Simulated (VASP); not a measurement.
# Li4Be3As3BrO12 (P-43n) in VASP: electric field gradients with r2SCAN

Aim: the electric field gradients of Li4Be3As3BrO12 with r2SCAN.

All numbers are computed with VASP 6.6.1; they aren't measurements. Logs are shortened: lines on timing, memory, paths and dates and some standing lists are left out, and cuts for length are marked.

## (1) The cell of the first run

Symmetry: P-43n, No. 218, cubic system. The conventional cell has a = 8.414 Å, b = 8.414 Å, c = 8.414 Å, α = 90.00°, β = 90.00°, γ = 90.00°. Li (site symmetry 3) has 3 O at 1.99 Å and 1 Br at 2.63 Å within 2.7 Å. Be (site symmetry -4) has 4 O at 1.64 Å within 2.2 Å. Within 2.3 Å of As (site symmetry -4) lie 4 O at 1.72 Å. Within 3.5 Å of Br (site symmetry 23) lie 4 Li at 2.63 Å. O (site symmetry 1) has 1 Be at 1.64 Å and 1 As at 1.72 Å and 1 Li at 1.99 Å within 2.2 Å.

## (2) Electric field gradients, r2SCAN

File POSCAR:

```
Li4Be3As3BrO12
1.0
    8.4136890000      0.0000000000      0.0000000000
    0.0000000000      8.4136890000      0.0000000000
    0.0000000000      0.0000000000      8.4136890000
Li Be As Br O
8 6 6 2 24
Direct
    0.1804340000      0.1804340000      0.1804340000
    0.8195660000      0.8195660000      0.1804340000
    0.8195660000      0.1804340000      0.8195660000
    0.6804340000      0.6804340000      0.6804340000
    0.1804340000      0.8195660000      0.8195660000
    0.3195660000      0.3195660000      0.6804340000
    0.6804340000      0.3195660000      0.3195660000
    0.3195660000      0.6804340000      0.3195660000
    0.2500000000      0.0000000000      0.5000000000
    0.7500000000      0.0000000000      0.5000000000
    0.5000000000      0.2500000000      0.0000000000
    0.5000000000      0.7500000000      0.0000000000
    0.0000000000      0.5000000000      0.2500000000
    0.0000000000      0.5000000000      0.7500000000
    0.2500000000      0.5000000000      0.0000000000
    0.7500000000      0.5000000000      0.0000000000
    0.0000000000      0.2500000000      0.5000000000
    0.0000000000      0.7500000000      0.5000000000
    0.5000000000      0.0000000000      0.2500000000
    0.5000000000      0.0000000000      0.7500000000
    0.0000000000      0.0000000000      0.0000000000
    0.5000000000      0.5000000000      0.5000000000
    0.1440750000      0.1365790000      0.4096910000
    0.8559250000      0.8634210000      0.4096910000
    0.8559250000      0.1365790000      0.5903090000
    0.4096910000      0.1440750000      0.1365790000
    0.6365790000      0.6440750000      0.9096910000
    0.1440750000      0.8634210000      0.5903090000
    0.4096910000      0.8559250000      0.8634210000
    0.3634210000      0.3559250000      0.9096910000
    0.5903090000      0.8559250000      0.1365790000
    0.6365790000      0.3559250000      0.0903090000
    0.5903090000      0.1440750000      0.8634210000
    0.3634210000      0.6440750000      0.0903090000
    0.1365790000      0.4096910000      0.1440750000
    0.6440750000      0.9096910000      0.6365790000
    0.1365790000      0.5903090000      0.8559250000
    0.3559250000      0.0903090000      0.6365790000
    0.8634210000      0.5903090000      0.1440750000
    0.6440750000      0.0903090000      0.3634210000
    0.8634210000      0.4096910000      0.8559250000
    0.3559250000      0.9096910000      0.3634210000
    0.9096910000      0.6365790000      0.6440750000
    0.9096910000      0.3634210000      0.3559250000
    0.0903090000      0.3634210000      0.6440750000
    0.0903090000      0.6365790000      0.3559250000
```

File INCAR.step1:

```
  ALGO = Normal
  EDIFF = 1E-5
  ENCUT = 720
  GGA = PE
  GGA_COMPAT = False
  ISMEAR = -1
  LASPH = True
  LCHARG = False
  LREAL = Auto
  LWAVE = True
  NBANDS = 171
  NELM = 120
  PREC = Accurate
  SIGMA = 0.02
```

File INCAR.step2:

```
  ALGO = Normal
  EDIFF = 1E-7
  ENCUT = 720
  GGA_COMPAT = False
  ISIF = 2
  ISMEAR = -1
  ISTART = 1
  LASPH = True
  LCHARG = False
  LEFG = True
  LMIXTAU = True
  LREAL = Auto
  LWAVE = False
  METAGGA = R2SCAN
  NBANDS = 171
  NELM = 120
  PREC = Accurate
  SIGMA = 0.02
```

File KPOINTS:

```
k-points
0
Gamma
  3 3 3
```

Potentials or basis: VASP PAW PBE potentials, release 64 (Li_sv, Be, As_d, Br, O).

Launch:

```
> cat potpaw_PBE.64/Li_sv/POTCAR potpaw_PBE.64/Be/POTCAR potpaw_PBE.64/As_d/POTCAR potpaw_PBE.64/Br/POTCAR potpaw_PBE.64/O/POTCAR > POTCAR
> cp INCAR.step1 INCAR
> mpirun -np 1 vasp_std > vasp.out
> cp INCAR.step2 INCAR
> mpirun -np 1 vasp_std > vasp.out
```

OUTCAR:

```text
EDIFF = 1E-7
   ENCUT = 720
   ISIF = 2
   ISMEAR = -1
   ISTART = 1
   LASPH = True
   LREAL = Auto
   METAGGA = R2SCAN
   NELM = 120
   PREC = Accurate

 ion  position               nearest neighbor table
   1  0.180  0.180  0.180-  23 1.99  26 1.99  35 1.99  21 2.63
   2  0.820  0.820  0.180-  24 1.99  31 1.99  39 1.99  21 2.63
   3  0.820  0.180  0.820-  25 1.99  33 1.99  41 1.99  21 2.63
   4  0.680  0.680  0.680-  27 1.99  36 1.99  43 1.99  22 2.63
   5  0.180  0.820  0.820-  28 1.99  29 1.99  37 1.99  21 2.63
   6  0.320  0.320  0.680-  30 1.99  38 1.99  45 1.99  22 2.63
[... 38 lines left out ...]
  45  0.090  0.363  0.644-  14 1.64  17 1.72   6 1.99
  46  0.090  0.637  0.356-  13 1.64  18 1.72   8 1.99

  LATTYP: Found a simple cubic cell.
 ALAT       =     8.4136890000

  Lattice vectors:

 A1 = (   8.4136890000,   0.0000000000,   0.0000000000)
 A2 = (   0.0000000000,   8.4136890000,   0.0000000000)
 A3 = (   0.0000000000,   0.0000000000,   8.4136890000)

Analysis of symmetry for initial positions (statically):
=====================================================================
 Subroutine PRICEL returns:
 Original cell was already a primitive cell.

 Routine SETGRP: Setting up the symmetry group for a
 simple cubic supercell.

 Subroutine GETGRP returns: Found 24 space group operations
 (whereof 12 operations were pure point group operations)
 out of a pool of 48 trial point group operations.

The static configuration has the point symmetry T   .
 The point group associated with its full space group is T_d .

Analysis of symmetry for dynamics (positions and initial velocities):
=====================================================================
 Subroutine PRICEL returns:
 Original cell was already a primitive cell.

 Routine SETGRP: Setting up the symmetry group for a
 simple cubic supercell.

 Subroutine GETGRP returns: Found 24 space group operations
 (whereof 12 operations were pure point group operations)
 out of a pool of 48 trial point group operations.

The dynamic configuration has the point symmetry T   .
 The point group associated with its full space group is T_d .

 Subroutine INISYM returns: Found 24 space group operations
 (whereof 12 operations are pure point group operations),
 and found     1 'primitive' translations

----------------------------------------------------------------------------------------

                                     Primitive cell

  volume of cell :     595.6064

  direct lattice vectors                    reciprocal lattice vectors
     8.413689000  0.000000000  0.000000000     0.118853930  0.000000000  0.000000000
     0.000000000  8.413689000  0.000000000     0.000000000  0.118853930  0.000000000
     0.000000000  0.000000000  8.413689000     0.000000000  0.000000000  0.118853930

  length of vectors
     8.413689000  8.413689000  8.413689000     0.118853930  0.118853930  0.118853930

  position of ions in fractional coordinates (direct lattice)
     0.180434000  0.180434000  0.180434000
     0.819566000  0.819566000  0.180434000
     0.819566000  0.180434000  0.819566000
     0.680434000  0.680434000  0.680434000
     0.180434000  0.819566000  0.819566000
     0.319566000  0.319566000  0.680434000
[... 38 lines left out ...]
     0.090309000  0.363421000  0.644075000
     0.090309000  0.636579000  0.355925000

  ion indices of the primitive-cell ions
   primitive index   ion index
                 1           1
                 2           2
                 3           3
                 4           4
                 5           5
                 6           6
[... 38 lines left out ...]
                45          45
                46          46

----------------------------------------------------------------------------------------

 KPOINTS: k-points

Automatic generation of k-mesh.
[... 50 lines left out ...]
   NFREE  =      0    steps in history (QN), initial steepest desc. (CG)
   ISIF   =      2    stress and relaxation
   ISYM   =      2    0-nonsym 1-usesym 2-fastsym
   POTIM  = 0.5000    time-step for ionic-motion
   TEBEG  =    0.0;   TEEND  =   0.0 temperature during run
   PSTRESS=    0.0 pullay stress
   NELECT =     284.0000    total number of electrons
   NUPDOWN=      -1.0000    fix difference up-down
   EMIN   =  10.00;   EMAX   =-10.00  energy-range for DOS
   EFERMI =   0.00;   METHOD = LEGACY
   ISMEAR =    -1;   SIGMA  =   0.02  broadening in eV -4-tet -1-fermi 0-gaus
   EFERMI_NEDOS =   21; number of points for ismear=-14 and -15
   IALGO  =     38    algorithm
   IMIX   =      4    mixing-type and parameters
     AMIX     =   0.40;   BMIX     =  1.00
     AMIX_MAG =   1.60;   BMIX_MAG =  1.00
  volume/ion in A,a.u.               =      12.95        87.38
  Fermi-wavevector in a.u.,A,eV,Ry     =   1.278972  2.416907 22.256006  1.635770
  Thomas-Fermi vector in A             =   2.411484
   LORBIT       =      0    0 simple, 1 ext, 2 COOP (PROOUT), +10 PAW based schemes
   METAGGA = R2SCAN    functional components
   LHFCALC =     F    Hartree Fock is set to
   AEXX    =    0.0000 exact exchange contribution
   IVDW    =     0    specifies the selected vdW correction
   LEPSILON=     F    determine dielectric tensor
   LRPA    =     F    only Hartree local field effects (RPA)
 non-spin polarized calculation
  energy-cutoff  :      720.00
  volume of cell :      595.61
 maximum number of plane-waves:     26193
 NGX is ok and might be reduce to    80
   NGX = 37   NGY = 37   NGZ = 37

 number of electron     283.9999958 magnetization

 Free energy of the ion-electron system (eV)
  ---------------------------------------------------
  ext. energy  EPLUGINS =         0.00000000
  ---------------------------------------------------
  free energy    TOTEN  =      -401.32391655 eV

  energy without entropy =     -401.32391655  energy(sigma->0) =     -401.32391655

 E-fermi :  -0.0085     XC(G=0):  -9.5779

 val. band max:       -0.5288153932   @ k =   0.0000   0.0000   0.0000
 cond. band min:       3.8442698810   @ k =   0.0000   0.0000   0.0000
 fundamental gap:      4.3730852742
 Fermi energy:        -0.0084999730

 k-point     1 :       0.0000    0.0000    0.0000
  band No.  band energies     occupation
      1     -44.4427      2.00000
      2     -44.4425      2.00000
      3     -44.4425      2.00000
      4     -44.4425      2.00000
      5     -44.4425      2.00000
      6     -44.4425      2.00000
[... 617 lines left out ...]
    153       7.5844      0.00000
    154       7.5844      0.00000
 [bands above 154 left out]

------------------------ aborting loop because EDIFF is reached ----------------------------------------

  FORCE on cell =-STRESS in cart. coord.  units (eV):
  Direction    XX          YY          ZZ          XY          YZ          ZX
  --------------------------------------------------------------------------------------
  -------------------------------------------------------------------------------------
  Total      -19.7877287    -19.7877287    -19.7877287     -0.0000000      0.0000000     -0.0000000
  in kB      -53.2288601    -53.2288601    -53.2288601     -0.0000000      0.0000000     -0.0000000
  external PRESSURE =     -53.2288601 kB  Pullay stress =       0.0000000 kB

 VOLUME and BASIS-vectors are now :
 -----------------------------------------------------------------------------
  energy-cutoff  :      720.00
  volume of cell :      595.61
      direct lattice vectors                 reciprocal lattice vectors
     8.413689000  0.000000000  0.000000000     0.118853930  0.000000000  0.000000000
     0.000000000  8.413689000  0.000000000     0.000000000  0.118853930  0.000000000
     0.000000000  0.000000000  8.413689000     0.000000000  0.000000000  0.118853930

 POSITION                                       TOTAL-FORCE (eV/Angst)
 -----------------------------------------------------------------------------------
      1.51812      1.51812      1.51812        -0.022015     -0.022015     -0.022015
      6.89557      6.89557      1.51812         0.022015      0.022015     -0.022015
      6.89557      1.51812      6.89557         0.022015     -0.022015      0.022015
      5.72496      5.72496      5.72496        -0.022015     -0.022015     -0.022015
      1.51812      6.89557      6.89557        -0.022015      0.022015      0.022015
      2.68873      2.68873      5.72496         0.022015      0.022015     -0.022015
[... 38 lines left out ...]
      0.75983      3.05771      5.41905        -0.364706     -0.488358     -0.608987
      0.75983      5.35598      2.99464        -0.364706      0.488358      0.608987
 -----------------------------------------------------------------------------------
    total drift:                                0.000000      0.000000      0.000000

  FREE ENERGIE OF THE ION-ELECTRON SYSTEM (eV)
  ---------------------------------------------------
  free  energy   TOTEN  =      -401.3239165525 eV

  energy  without entropy=     -401.3239165525  energy(sigma->0) =     -401.32391655

 Electric field gradients (V/A^2)
---------------------------------------------------------------------
 ion       V_xx      V_yy      V_zz      V_xy      V_xz      V_yz
---------------------------------------------------------------------
   1       0.000     0.000     0.000     0.008     0.008     0.008
   2       0.000     0.000    -0.000     0.008    -0.008    -0.008
   3      -0.000     0.000    -0.000    -0.008     0.008    -0.008
   4       0.000     0.000     0.000     0.008     0.008     0.008
   5       0.000     0.000     0.000    -0.008    -0.008     0.008
   6       0.000     0.000     0.000     0.008    -0.008    -0.008
[... 38 lines left out ...]
  45     -20.971    -7.709    28.679    37.905    62.523    94.096
  46     -20.971    -7.709    28.679   -37.905   -62.523    94.096
---------------------------------------------------------------------

 Electric field gradients after diagonalization (V/A^2)
 (convention: |V_zz| > |V_xx| > |V_yy|)
----------------------------------------------------------------------
 ion       V_xx      V_yy      V_zz     asymmetry (V_yy - V_xx)/ V_zz
----------------------------------------------------------------------
   1      -0.008    -0.008     0.016       0.000
   2      -0.008    -0.008     0.016       0.000
   3      -0.008    -0.008     0.016       0.000
   4      -0.008    -0.008     0.016       0.000
   5      -0.008    -0.008     0.016       0.000
   6      -0.008    -0.008     0.016       0.000
[... 38 lines left out ...]
  45     -88.124   -50.998   139.122       0.267
  46     -88.124   -50.998   139.122       0.267
----------------------------------------------------------------------

           NMR quadrupolar parameters

 Cq : quadrupolar parameter    Cq=e*Q*V_zz/h
 eta: asymmetry parameters     (V_yy - V_xx)/ V_zz
 Q  : nuclear electric quadrupole moment in mb (millibarn)
----------------------------------------------------------------------
 ion       Cq(MHz)       eta       Q (mb)
----------------------------------------------------------------------
   1       0.000       0.000       1.000
   2       0.000       0.000       1.000
   3       0.000       0.000       1.000
   4       0.000       0.000       1.000
   5       0.000       0.000       1.000
   6       0.000       0.000       1.000
[... 38 lines left out ...]
  45       0.336       0.267       1.000
  46       0.336       0.267       1.000
----------------------------------------------------------------------
```

Run time: 2.6 h. Hardware: 1 thread of Intel Xeon Platinum 8259CL at 2.50GHz (Skylake/Cascade Lake), shared host; peak memory 1.5 GiB.

What came out:

* Free energy: -401.3239 eV
* Pressure: -5.3 GPa
* Largest force: 0.862 eV/Å
* Band gap on the k mesh: 4.37 eV
* Largest electric field gradient by atom: Li +0.0; Be +0.0; As -4.8; Br -0.0; O +139.1 V/Å²

Forces in eV/Å, atoms in the order of the input:
```
Li  -0.022 -0.022 -0.022
Li   0.022  0.022 -0.022
Li   0.022 -0.022  0.022
Li  -0.022 -0.022 -0.022
Li  -0.022  0.022  0.022
Li   0.022  0.022 -0.022
Li  -0.022  0.022  0.022
Li   0.022 -0.022  0.022
Be   0.000  0.000  0.000
Be   0.000  0.000  0.000
Be   0.000  0.000  0.000
Be   0.000  0.000  0.000
Be   0.000  0.000  0.000
Be   0.000  0.000  0.000
As   0.000  0.000  0.000
As   0.000  0.000  0.000
As   0.000  0.000  0.000
As   0.000  0.000  0.000
As   0.000  0.000  0.000
As   0.000  0.000  0.000
Br   0.000  0.000  0.000
Br   0.000  0.000  0.000
O   -0.609  0.488  0.365
O    0.609 -0.488  0.365
O    0.609  0.488 -0.365
O    0.365 -0.609  0.488
O    0.488 -0.609  0.365
O   -0.609 -0.488 -0.365
O    0.365  0.609 -0.488
O   -0.488  0.609  0.365
O   -0.365  0.609  0.488
O    0.488  0.609 -0.365
O   -0.365 -0.609 -0.488
O   -0.488 -0.609 -0.365
O    0.488  0.365 -0.609
O   -0.609  0.365  0.488
O    0.488 -0.365  0.609
O    0.609 -0.365  0.488
O   -0.488 -0.365 -0.609
O   -0.609 -0.365 -0.488
O   -0.488  0.365  0.609
O    0.609  0.365 -0.488
O    0.365  0.488 -0.609
O    0.365 -0.488  0.609
O   -0.365 -0.488 -0.609
O   -0.365  0.488  0.609
```

Levels at points of the mesh, in eV from the valence-band top:
```tsv
k point	band 138	band 139	band 140	band 141	band 142	band 143	band 144	band 145	band 146	band 147
(0.00, 0.00, 0.00)	-0.09	-0.09	0.00	0.00	0.00	4.37	5.60	5.60	5.60	5.68
```

Electric field gradients, principal values (V/Å²):
```tsv
atom	least	middle	greatest (by size)
1 Li	-0.008	-0.008	0.016
2 Li	-0.008	-0.008	0.016
3 Li	-0.008	-0.008	0.016
4 Li	-0.008	-0.008	0.016
5 Li	-0.008	-0.008	0.016
6 Li	-0.008	-0.008	0.016
7 Li	-0.008	-0.008	0.016
8 Li	-0.008	-0.008	0.016
9 Be	-0.025	-0.025	0.049
10 Be	-0.025	-0.025	0.049
11 Be	-0.025	-0.025	0.049
12 Be	-0.025	-0.025	0.049
13 Be	-0.025	-0.025	0.049
14 Be	-0.025	-0.025	0.049
15 As	2.379	2.379	-4.759
16 As	2.379	2.379	-4.759
17 As	2.379	2.379	-4.759
18 As	2.379	2.379	-4.759
19 As	2.379	2.379	-4.759
20 As	2.379	2.379	-4.759
21 Br	0.000	0.000	0.000
22 Br	0.000	0.000	0.000
23 O	-50.998	-88.124	139.122
24 O	-50.998	-88.124	139.122
25 O	-50.998	-88.124	139.122
26 O	-50.998	-88.124	139.122
27 O	-50.998	-88.124	139.122
28 O	-50.998	-88.124	139.122
29 O	-50.998	-88.124	139.122
30 O	-50.998	-88.124	139.122
31 O	-50.998	-88.124	139.122
32 O	-50.998	-88.124	139.122
33 O	-50.998	-88.124	139.122
34 O	-50.998	-88.124	139.122
35 O	-50.998	-88.124	139.122
36 O	-50.998	-88.124	139.122
37 O	-50.998	-88.124	139.122
38 O	-50.998	-88.124	139.122
39 O	-50.998	-88.124	139.122
40 O	-50.998	-88.124	139.122
41 O	-50.998	-88.124	139.122
42 O	-50.998	-88.124	139.122
43 O	-50.998	-88.124	139.122
44 O	-50.998	-88.124	139.122
45 O	-50.998	-88.124	139.122
46 O	-50.998	-88.124	139.122
```

Caveat: the cell stands under tension; without QUAD_EFG the Cq values of the log hold for a quadrupole moment of 1 mb, not for the nuclei; the PAW data sets were made with another functional, which shifts forces and pressure a little; an odd mesh through Γ misses points on the zone boundary, where band edges can lie.
